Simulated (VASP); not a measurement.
# Ti3Ag in VASP: a series of runs, part 2 of 2

VASP 6.6.1.

## Step 3: Relaxation of shape and atoms at fixed volume, PBEsol (16.78 Å³/atom)

This run uses another cell than the first one, of 16.78 Å³/atom.

Contents of INCAR:

```
  PREC = Accurate
  ENCUT = 600
  EDIFF = 1E-6
  ISMEAR = 0
  SIGMA = 0.05
  LREAL = F
  LASPH = T
  NELM = 60
  ALGO = Fast
  ISIF = 4
  LWAVE = F
  LCHARG = F
  GGA = PS
  IBRION = 2
  NSW = 60
  EDIFFG = -0.01
```

Contents of KPOINTS:

```
regular mesh
0
Gamma
  8 8 8
```

Contents of POSCAR:

```
Ti3Ag
1.0
    4.0643975293      0.0000000000      0.0000000000
    0.0000000000      4.0643975293      0.0000000000
    0.0000000000      0.0000000000      4.0640808874
Ti Ag
3 1
Direct
    0.0000000000      0.5000000000      0.5000000000
    0.5000000000      0.0000000000      0.5000000000
    0.5000000000      0.5000000000      0.0000000000
    0.0000000000      0.0000000000      0.0000000000
```

Potentials or basis: VASP PAW PBE potentials, release 64 (Ti_sv, Ag).

Started as:

```bash
cat potpaw_PBE.64/Ti_sv/POTCAR potpaw_PBE.64/Ag/POTCAR > POTCAR
mpirun -np 1 vasp_std > vasp.out
```

OUTCAR:

```text
PREC = Accurate
   ENCUT = 600
   EDIFF = 1E-6
   ISMEAR = 0
   LREAL = F
   LASPH = T
   NELM = 60
   ISIF = 4
   GGA = PS
   IBRION = 2
   NSW = 60
   EDIFFG = -0.01

 ion  position               nearest neighbor table
   1  0.000  0.500  0.500-   3 2.87   4 2.87   3 2.87   4 2.87   4 2.87   4 2.87   3 2.87   3 2.87
                             2 2.87   2 2.87   2 2.87   2 2.87
   2  0.500  0.000  0.500-   3 2.87   4 2.87   3 2.87   4 2.87   3 2.87   3 2.87   4 2.87   4 2.87
                             1 2.87   1 2.87   1 2.87   1 2.87
   3  0.500  0.500  0.000-   1 2.87   2 2.87   1 2.87   2 2.87   2 2.87   2 2.87   1 2.87   1 2.87
                             4 2.87   4 2.87   4 2.87   4 2.87
   4  0.000  0.000  0.000-   1 2.87   2 2.87   1 2.87   2 2.87   1 2.87   1 2.87   2 2.87   2 2.87
                             3 2.87   3 2.87   3 2.87   3 2.87

  LATTYP: Found a simple tetragonal cell.
 ALAT       =     4.0643975293
 C/A-ratio  =     0.9999220938

  Lattice vectors:

 A1 = (   4.0643975293,   0.0000000000,   0.0000000000)
 A2 = (   0.0000000000,   4.0643975293,   0.0000000000)
 A3 = (   0.0000000000,   0.0000000000,   4.0640808874)

Analysis of symmetry for initial positions (statically):
=====================================================================
 Subroutine PRICEL returns:
 Original cell was already a primitive cell.

 Routine SETGRP: Setting up the symmetry group for a
 simple tetragonal supercell.

 Subroutine GETGRP returns: Found 16 space group operations
 (whereof 16 operations were pure point group operations)
 out of a pool of 16 trial point group operations.

The static configuration has the point symmetry D_4h.

Analysis of symmetry for dynamics (positions and initial velocities):
=====================================================================
 Subroutine PRICEL returns:
 Original cell was already a primitive cell.

 Routine SETGRP: Setting up the symmetry group for a
 simple tetragonal supercell.

 Subroutine GETGRP returns: Found 16 space group operations
 (whereof 16 operations were pure point group operations)
 out of a pool of 16 trial point group operations.

The dynamic configuration has the point symmetry D_4h.

 Subroutine INISYM returns: Found 16 space group operations
 (whereof 16 operations are pure point group operations),
 and found     1 'primitive' translations

----------------------------------------------------------------------------------------

                                     Primitive cell

  volume of cell :      67.1359

  direct lattice vectors                    reciprocal lattice vectors
     4.064397529  0.000000000  0.000000000     0.246038925  0.000000000  0.000000000
     0.000000000  4.064397529  0.000000000     0.000000000  0.246038925  0.000000000
     0.000000000  0.000000000  4.064080887     0.000000000  0.000000000  0.246058095

  length of vectors
     4.064397529  4.064397529  4.064080887     0.246038925  0.246038925  0.246058095

  position of ions in fractional coordinates (direct lattice)
     0.000000000  0.500000000  0.500000000
     0.500000000  0.000000000  0.500000000
     0.500000000  0.500000000  0.000000000
     0.000000000  0.000000000  0.000000000

  ion indices of the primitive-cell ions
   primitive index   ion index
                 1           1
                 2           2
                 3           3
[... 25 lines left out ...]

 Found     75 irreducible k-points:

 Following reciprocal coordinates:
            Coordinates               Weight
  0.000000  0.000000  0.000000      1.000000
  0.125000  0.000000  0.000000      4.000000
  0.250000  0.000000  0.000000      4.000000
  0.375000  0.000000  0.000000      4.000000
  0.500000  0.000000  0.000000      2.000000
  0.125000  0.125000  0.000000      4.000000
[... 16 lines left out ...]
  0.375000  0.125000  0.125000     16.000000
  0.500000  0.125000  0.125000      8.000000
 [... further k-points ...]
   k-points           NKPTS =     75   k-points in BZ     NKDIM =     75   number of bands    NBANDS=     28
   number of dos      NEDOS =    301   number of ions     NIONS =      4
   total plane-waves  NPLWV =  32768
   dimension x,y,z NGX =    32 NGY =   32 NGZ =   32
   dimension x,y,z NGXF=    64 NGYF=   64 NGZF=   64
   ions per type =               3   1
   NGX,Y,Z   is equivalent  to a cutoff of  13.09, 13.09, 13.09 a.u.
   NGXF,Y,Z  is equivalent  to a cutoff of  26.18, 26.18, 26.18 a.u.
 SYSTEM =  unknown system
   PREC   = accura    normal or accurate (medium, high low for compatibility)
   ISTART =      0    job   : 0-new  1-cont  2-samecut
   ICHARG =      2    charge: 1-file 2-atom 10-const
   ISPIN  =      1    spin polarized calculation?
   LNONCOLLINEAR =      F non collinear calculations
   LSORBIT =      F    spin-orbit coupling
   LASPH  =      T    aspherical Exc in radial PAW
   ENCUT  =  600.0 eV  44.10 Ry    6.64 a.u.   8.12  8.12  8.12*2*pi/ulx,y,z
   NELM   =     60;   NELMIN=  2; NELMDL= -5     # of ELM steps
   EDIFF  = 0.1E-05   stopping-criterion for ELM
   LREAL  =      F    real-space projection
   EDIFFG = -.1E-01   stopping-criterion for IOM
   NSW    =     60    number of steps for IOM
   IBRION =      2    ionic relax: 0-MD 1-quasi-New 2-CG
   NFREE  =      1    steps in history (QN), initial steepest desc. (CG)
   ISIF   =      4    stress and relaxation
   ISYM   =      2    0-nonsym 1-usesym 2-fastsym
   POTIM  = 0.5000    time-step for ionic-motion
   TEBEG  =    0.0;   TEEND  =   0.0 temperature during run
   PSTRESS=    0.0 pullay stress
   NELECT =      47.0000    total number of electrons
   NUPDOWN=      -1.0000    fix difference up-down
   EMIN   =  10.00;   EMAX   =-10.00  energy-range for DOS
   EFERMI =   0.00;   METHOD = LEGACY
   ISMEAR =     0;   SIGMA  =   0.05  broadening in eV -4-tet -1-fermi 0-gaus
   EFERMI_NEDOS =   21; number of points for ismear=-14 and -15
   IALGO  =     68    algorithm
   IMIX   =      4    mixing-type and parameters
     AMIX     =   0.40;   BMIX     =  1.00
     AMIX_MAG =   1.60;   BMIX_MAG =  1.00
  volume/ion in A,a.u.               =      16.78       113.26
  Fermi-wavevector in a.u.,A,eV,Ry     =   1.453637  2.746975 28.749923  2.113060
  Thomas-Fermi vector in A             =   2.570880
   LORBIT       =      0    0 simple, 1 ext, 2 COOP (PROOUT), +10 PAW based schemes
   GGA     = PS    functional components
   LHFCALC =     F    Hartree Fock is set to
   AEXX    =    0.0000 exact exchange contribution
   IVDW    =     0    specifies the selected vdW correction
   LEPSILON=     F    determine dielectric tensor
   LRPA    =     F    only Hartree local field effects (RPA)
 conjugate gradient relaxation of ions
 non-spin polarized calculation
 RMM-DIIS sequential band-by-band and
 Gauss-broadening in eV      SIGMA  =   0.05
  energy-cutoff  :      600.00
  volume of cell :       67.14
 maximum number of plane-waves:      2276
   NGX = 17   NGY = 17   NGZ = 17

 number of electron      47.0000016 magnetization

 Free energy of the ion-electron system (eV)
  ---------------------------------------------------
  ext. energy  EPLUGINS =         0.00000000
  ---------------------------------------------------
  free energy    TOTEN  =       -28.03832554 eV

  energy without entropy =      -28.02452191  energy(sigma->0) =      -28.03142372

 E-fermi :   8.5216     XC(G=0): -11.9889

 val. band max:        8.5138362423   @ k =   0.3750   0.2500   0.3750
 cond. band min:       8.5250396390   @ k =   0.2500   0.2500   0.2500
 fundamental gap:      0.0112033967
 Fermi energy:         8.5215719405

 k-point     1 :       0.0000    0.0000    0.0000
  band No.  band energies     occupation
      1     -47.9661      2.00000
      2     -47.8249      2.00000
      3     -47.8248      2.00000
      4     -24.4931      2.00000
      5     -24.4931      2.00000
      6     -24.4931      2.00000
[... 733 lines left out ...]
     27       9.6624      0.00000
     28      10.2207      0.00000

 [... further k-points ...]
[... 5 lines left out ...]
  --------------------------------------------------------------------------------------
  -------------------------------------------------------------------------------------
  Total       -1.0514733     -1.0514733     -1.0506573      0.0000000     -0.0000000      0.0000000
  in kB      -25.0930885    -25.0930885    -25.0736145      0.0000000     -0.0000000      0.0000000
  external PRESSURE =     -25.0865972 kB  Pullay stress =       0.0000000 kB

 VOLUME and BASIS-vectors are now :
 -----------------------------------------------------------------------------
  energy-cutoff  :      600.00
  volume of cell :       67.14
      direct lattice vectors                 reciprocal lattice vectors
     4.064397529  0.000000000  0.000000000     0.246038925  0.000000000  0.000000000
     0.000000000  4.064397529  0.000000000     0.000000000  0.246038925  0.000000000
     0.000000000  0.000000000  4.064080887     0.000000000  0.000000000  0.246058095

 POSITION                                       TOTAL-FORCE (eV/Angst)
 -----------------------------------------------------------------------------------
      0.00000      2.03220      2.03204         0.000000      0.000000      0.000000
      2.03220      0.00000      2.03204         0.000000      0.000000      0.000000
      2.03220      2.03220      0.00000         0.000000      0.000000      0.000000
      0.00000      0.00000      0.00000         0.000000      0.000000      0.000000
 -----------------------------------------------------------------------------------
    total drift:                                0.000000     -0.000000     -0.000000

  FREE ENERGIE OF THE ION-ELECTRON SYSTEM (eV)
  ---------------------------------------------------
  free  energy   TOTEN  =       -28.0383255356 eV

  energy  without entropy=      -28.0245219110  energy(sigma->0) =      -28.03142372

 reached required accuracy - stopping structural energy minimisation
```

Wall time 2.4 min (1 thread of Intel Xeon 6975P-C (Granite Rapids), shared host); peak memory 0.28 GiB.

What came out:

```yaml
Free_energy: -28.0383 eV
Pressure_after_relaxing: -2.5 GPa
Band_gap_on_the_k_mesh: zero (an odd number of electrons rules out a gap without spin polarisation)
```

Final structure:
```
Ti Ag
1.0
     4.06440    0.00000    0.00000
     0.00000    4.06440    0.00000
     0.00000    0.00000    4.06408
Ti Ag
3 1
Direct
  0.00000 0.50000 0.50000
  0.50000 0.00000 0.50000
  0.50000 0.50000 0.00000
  0.00000 0.00000 0.00000
```

Caveat: the relaxation stopped at its first step, so nothing moved; the PAW data sets were made with another functional, which shifts forces and pressure a little.

## Step 4: Relaxation of shape and atoms at fixed volume, PBEsol (17.11 Å³/atom)

This run uses another cell than the first one, of 17.11 Å³/atom.

Contents of INCAR:

```
SYSTEM = Ti3Ag
ALGO     = Fast           ! electronic algorithm
EDIFF    = 1E-6           ! SCF threshold, eV
EDIFFG   = -0.01          ! ionic threshold
ENCUT    = 600            ! plane-wave cutoff, eV
GGA      = PS             ! functional
IBRION   = 2              ! ionic algorithm
ISIF     = 4              ! what is computed and relaxed
ISMEAR   = 0              ! smearing method
LASPH    = .TRUE.         ! aspherical terms in the spheres
LCHARG   = .FALSE.        ! write CHGCAR
LREAL    = .FALSE.        ! projectors in reciprocal space
LWAVE    = .FALSE.        ! write WAVECAR
NELM     = 80             ! most SCF steps
NSW      = 60             ! ionic steps
PREC     = Accurate       ! precision mode
SIGMA    = 0.05           ! smearing width, eV
```

Contents of KPOINTS:

```
k-points
0
G
  8 8 8
  0 0 0
```

Contents of POSCAR:

```
Ti3Ag
1.0
    4.0907904606      0.0000000000      0.0000000000
    0.0000000000      4.0907904606      0.0000000000
    0.0000000000      0.0000000000      4.0904717625
Ti Ag
3 1
Direct
    0.0000000000      0.5000000000      0.5000000000
    0.5000000000      0.0000000000      0.5000000000
    0.5000000000      0.5000000000      0.0000000000
    0.0000000000      0.0000000000      0.0000000000
```

Started as:

```bash
cat potpaw_PBE.64/Ti_sv/POTCAR potpaw_PBE.64/Ag/POTCAR > POTCAR
mpirun -np 1 vasp_std > vasp.out
```

Wall time 3.3 min (1 thread of Intel Xeon 6975P-C (Granite Rapids), shared host); peak memory 0.31 GiB.

It converged, with:

```
Free energy             : -28.0090 eV
Pressure after relaxing : -4.7 GPa
Band gap on the k mesh  : zero (an odd number of electrons rules out a gap without spin polarisation)
```

Final structure:
```
Ti Ag
1.0
     4.09079    0.00000    0.00000
     0.00000    4.09079    0.00000
     0.00000    0.00000    4.09047
Ti Ag
3 1
Direct
  0.00000 0.50000 0.50000
  0.50000 0.00000 0.50000
  0.50000 0.50000 0.00000
  0.00000 0.00000 0.00000
```

Levels at points of the mesh, in eV from the Fermi level:
```tsv
k point	band 19	band 20	band 21	band 22	band 23	band 24	band 25	band 26	band 27	band 28
(0.00, 0.00, 0.00)	-2.82	-0.53	-0.53	-0.53	-0.07	-0.07	2.28	2.45	2.45	2.45
(0.50, 0.00, 0.00)	-3.80	-1.65	-0.61	-0.61	-0.61	0.80	0.80	0.84	1.14	1.68
(0.50, 0.50, 0.00)	-2.40	-2.40	-1.18	-0.67	-0.34	-0.09	-0.09	1.06	1.09	1.65
(0.00, 0.00, 0.50)	-3.80	-1.65	-0.61	-0.61	-0.61	0.80	0.80	0.84	1.09	1.68
(0.50, 0.00, 0.50)	-2.40	-2.40	-1.18	-0.67	-0.34	-0.09	-0.09	1.05	1.07	1.65
(0.50, 0.50, 0.50)	-1.06	-1.06	-1.06	0.18	0.18	0.18	0.69	0.69	0.74	0.77
```

Caveat: the relaxation stopped at its first step, so nothing moved; the PAW data sets were made with another functional, which shifts forces and pressure a little.

## Step 5: Overview

```csv
cell,gap on the mesh (eV),pressure (GPa)
"relaxed from a = 4.011 Å, 4 atoms",none,2.4
"relaxed from a = 4.064 Å, 4 atoms",none,-2.5
"relaxed from a = 4.091 Å, 4 atoms",none,-4.7
```

Alike in all rows: task relaxation of shape and atoms at fixed volume; level PBEsol; potentials or basis VASP PAW PBE potentials, release 64 (Ti_sv, Ag); no spin polarisation; k mesh 8 × 8 × 8; cutoff (eV) 600; smearing gaussian 0.05 eV.

Caveats: the relaxation stopped at its first step, so nothing moved; the PAW data sets were made with another functional, which shifts forces and pressure a little.

Absolute energies hang on the potentials; compare differences alone.
